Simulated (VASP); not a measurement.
# CdPd (P4/mmm) in VASP: single point with r2SCAN

Aim: the single point of CdPd with r2SCAN.

Everything below comes from runs of VASP 6.6.1. Logs are shortened: lines on timing, memory, paths and dates and some standing lists are left out, and cuts for length are marked.

**1. The cell of the first run**

The structure is tetragonal, space group P4/mmm (No. 123). The conventional cell has a = 2.785 Å, b = 2.785 Å, c = 3.341 Å, α = 90.00°, β = 90.00°, γ = 90.00°. Cd (site symmetry 4/mmm) has 8 Pd at 2.58 Å and 6 Cd at 2.79 to 3.34 Å within 3.4 Å. Within 3.4 Å of Pd (site symmetry 4/mmm) lie 8 Cd at 2.58 Å and 6 Pd at 2.79 to 3.34 Å.

**2. Single point, r2SCAN (strain -0.080 along x and y, -0.080 along z)**

Input file POSCAR:

```
CdPd
1.0
    2.7853920000      0.0000000000      0.0000000000
    0.0000000000      2.7853920000      0.0000000000
    0.0000000000      0.0000000000      3.3405200000
Cd Pd
1 1
Direct
    0.0000000000      0.0000000000      0.0000000000
    0.5000000000      0.5000000000      0.5000000000
```

Input file INCAR.step1:

```
SYSTEM = CdPd
PREC = Accurate
ENCUT = 520
ISMEAR = 0
SIGMA = 0.15
LREAL = .False.
LASPH = .True.
NELM = 80
NBANDS = 18
GGA = PE
ALGO = Normal
EDIFF = 1E-4
LWAVE = .True.
LCHARG = .False.
```

Input file INCAR.step2:

```
SYSTEM = CdPd
PREC = Accurate
ENCUT = 520
EDIFF = 1E-6
ISMEAR = 0
SIGMA = 0.15
LREAL = .False.
LASPH = .True.
NELM = 80
ALGO = Normal
ISIF = 2
LWAVE = .False.
LCHARG = .True.
METAGGA = R2SCAN
LMIXTAU = .True.
LELF = .True.
LVHAR = .True.
NBANDS = 18
ISTART = 1
```

Input file KPOINTS:

```
Automatic mesh
0
Gamma
  16 16 14
  0 0 0
```

Potentials or basis: VASP PAW PBE potentials, release 64 (Cd, Pd).

Command:

```bash
cat potpaw_PBE.64/Cd/POTCAR potpaw_PBE.64/Pd/POTCAR > POTCAR
cp INCAR.step1 INCAR
mpirun -np 1 vasp_std > vasp.out
cp INCAR.step2 INCAR
mpirun -np 1 vasp_std > vasp.out
```

OUTCAR:

```text
SYSTEM = CdPd
   PREC = Accurate
   ENCUT = 520
   EDIFF = 1E-6
   ISMEAR = 0
   LREAL = .False.
   LASPH = .True.
   NELM = 80
   ISIF = 2
   METAGGA = R2SCAN
   ISTART = 1

 ion  position               nearest neighbor table
   1  0.000  0.000  0.000-   2 2.58   2 2.58   2 2.58   2 2.58   2 2.58   2 2.58   2 2.58   2 2.58

   2  0.500  0.500  0.500-   1 2.58   1 2.58   1 2.58   1 2.58   1 2.58   1 2.58   1 2.58   1 2.58

  LATTYP: Found a simple tetragonal cell.
 ALAT       =     2.7853920000
 C/A-ratio  =     1.1992997754

  Lattice vectors:

 A1 = (   2.7853920000,   0.0000000000,   0.0000000000)
 A2 = (   0.0000000000,   2.7853920000,   0.0000000000)
 A3 = (   0.0000000000,   0.0000000000,   3.3405200000)

Analysis of symmetry for initial positions (statically):
=====================================================================
 Subroutine PRICEL returns:
 Original cell was already a primitive cell.

 Routine SETGRP: Setting up the symmetry group for a
 simple tetragonal supercell.

 Subroutine GETGRP returns: Found 16 space group operations
 (whereof 16 operations were pure point group operations)
 out of a pool of 16 trial point group operations.

The static configuration has the point symmetry D_4h.

Analysis of symmetry for dynamics (positions and initial velocities):
=====================================================================
 Subroutine PRICEL returns:
 Original cell was already a primitive cell.

 Routine SETGRP: Setting up the symmetry group for a
 simple tetragonal supercell.

 Subroutine GETGRP returns: Found 16 space group operations
 (whereof 16 operations were pure point group operations)
 out of a pool of 16 trial point group operations.

The dynamic configuration has the point symmetry D_4h.

 Subroutine INISYM returns: Found 16 space group operations
 (whereof 16 operations are pure point group operations),
 and found     1 'primitive' translations

----------------------------------------------------------------------------------------

                                     Primitive cell

  volume of cell :      25.9171

  direct lattice vectors                    reciprocal lattice vectors
     2.785392000  0.000000000  0.000000000     0.359015894  0.000000000  0.000000000
     0.000000000  2.785392000  0.000000000     0.000000000  0.359015894  0.000000000
     0.000000000  0.000000000  3.340520000     0.000000000  0.000000000  0.299354592

  length of vectors
     2.785392000  2.785392000  3.340520000     0.359015894  0.359015894  0.299354592

  position of ions in fractional coordinates (direct lattice)
     0.000000000  0.000000000  0.000000000
     0.500000000  0.500000000  0.500000000
[... 79 lines left out ...]
   EDIFFG = 0.1E-04   stopping-criterion for IOM
   NSW    =      0    number of steps for IOM
   IBRION =     -1    ionic relax: 0-MD 1-quasi-New 2-CG
   NFREE  =      0    steps in history (QN), initial steepest desc. (CG)
   ISIF   =      2    stress and relaxation
   ISYM   =      2    0-nonsym 1-usesym 2-fastsym
   POTIM  = 0.5000    time-step for ionic-motion
   TEBEG  =    0.0;   TEEND  =   0.0 temperature during run
   PSTRESS=    0.0 pullay stress
   NELECT =      22.0000    total number of electrons
   NUPDOWN=      -1.0000    fix difference up-down
   EMIN   =  10.00;   EMAX   =-10.00  energy-range for DOS
   EFERMI =   0.00;   METHOD = LEGACY
   ISMEAR =     0;   SIGMA  =   0.15  broadening in eV -4-tet -1-fermi 0-gaus
   EFERMI_NEDOS =   21; number of points for ismear=-14 and -15
   IALGO  =     38    algorithm
   IMIX   =      4    mixing-type and parameters
     AMIX     =   0.40;   BMIX     =  1.00
     AMIX_MAG =   1.60;   BMIX_MAG =  1.00
  volume/ion in A,a.u.               =      12.96        87.45
  Fermi-wavevector in a.u.,A,eV,Ry     =   1.550078  2.929222 32.691277  2.402741
  Thomas-Fermi vector in A             =   2.654793
   LORBIT       =      0    0 simple, 1 ext, 2 COOP (PROOUT), +10 PAW based schemes
   METAGGA = R2SCAN    functional components
   LHFCALC =     F    Hartree Fock is set to
   AEXX    =    0.0000 exact exchange contribution
   IVDW    =     0    specifies the selected vdW correction
   LEPSILON=     F    determine dielectric tensor
   LRPA    =     F    only Hartree local field effects (RPA)
 non-spin polarized calculation
 Gauss-broadening in eV      SIGMA  =   0.15
  energy-cutoff  :      520.00
  volume of cell :       25.92
 maximum number of plane-waves:       720
 NGX is ok and might be reduce to    24
   NGX = 11   NGY = 11   NGZ = 13

 number of electron      22.0000001 magnetization

 Free energy of the ion-electron system (eV)
  ---------------------------------------------------
  ext. energy  EPLUGINS =         0.00000000
  ---------------------------------------------------
  free energy    TOTEN  =       -42.52293113 eV

  energy without entropy =      -42.51952781  energy(sigma->0) =      -42.52122947

 E-fermi :   9.9116     XC(G=0): -15.1369

 val. band max:        9.9114027407   @ k =   0.2500   0.0000   0.3571
 cond. band min:       9.9135594303   @ k =   0.5000   0.1250   0.3571
 fundamental gap:      0.0021566895
 Fermi energy:         9.9116168422

 k-point     1 :       0.0000    0.0000    0.0000
  band No.  band energies     occupation
      1      -1.7380      2.00000
      2      -1.7130      2.00000
      3      -1.2085      2.00000
      4       0.0730      2.00000
      5       0.0730      2.00000
      6       0.5767      2.00000
[... 481 lines left out ...]
      5       0.1400      2.00000
      6       3.5611      2.00000
[... 10 lines left out ...]
     17      24.3362      0.00000
     18      25.3446      0.00000

 [... further k-points ...]

------------------------ aborting loop because EDIFF is reached ----------------------------------------

  FORCE on cell =-STRESS in cart. coord.  units (eV):
  Direction    XX          YY          ZZ          XY          YZ          ZX
  --------------------------------------------------------------------------------------
  -------------------------------------------------------------------------------------
  Total       11.9035430     11.9035430     12.1733026      0.0000000      0.0000000      0.0000000
  in kB      735.8683127    735.8683127    752.5446571      0.0000000      0.0000000      0.0000000
  external PRESSURE =     741.4270942 kB  Pullay stress =       0.0000000 kB

 VOLUME and BASIS-vectors are now :
 -----------------------------------------------------------------------------
  energy-cutoff  :      520.00
  volume of cell :       25.92
      direct lattice vectors                 reciprocal lattice vectors
     2.785392000  0.000000000  0.000000000     0.359015894  0.000000000  0.000000000
     0.000000000  2.785392000  0.000000000     0.000000000  0.359015894  0.000000000
     0.000000000  0.000000000  3.340520000     0.000000000  0.000000000  0.299354592

 POSITION                                       TOTAL-FORCE (eV/Angst)
 -----------------------------------------------------------------------------------
      0.00000      0.00000      0.00000         0.000000      0.000000      0.000000
      1.39270      1.39270      1.67026         0.000000      0.000000      0.000000
 -----------------------------------------------------------------------------------
    total drift:                                0.000000      0.000000     -0.000000

  FREE ENERGIE OF THE ION-ELECTRON SYSTEM (eV)
  ---------------------------------------------------
  free  energy   TOTEN  =       -42.5229311317 eV

  energy  without entropy=      -42.5195278092  energy(sigma->0) =      -42.52122947
```

Wall time 5.1 min (1 thread of Intel Xeon Platinum 8259CL at 2.50GHz (Skylake/Cascade Lake), shared host); peak memory 0.3 GiB.

Results:

```
Free energy            : -42.5229 eV
Pressure               : 74.1 GPa
Band gap on the k mesh : zero (band 11 reaches 15.66 eV, above the bottom of band 12 at 7.57 eV)
```

Caveat: the cell differs from its parent crystal (strain -0.080 along x and y, -0.080 along z); the PAW data sets were made with another functional, which shifts forces and pressure a little.
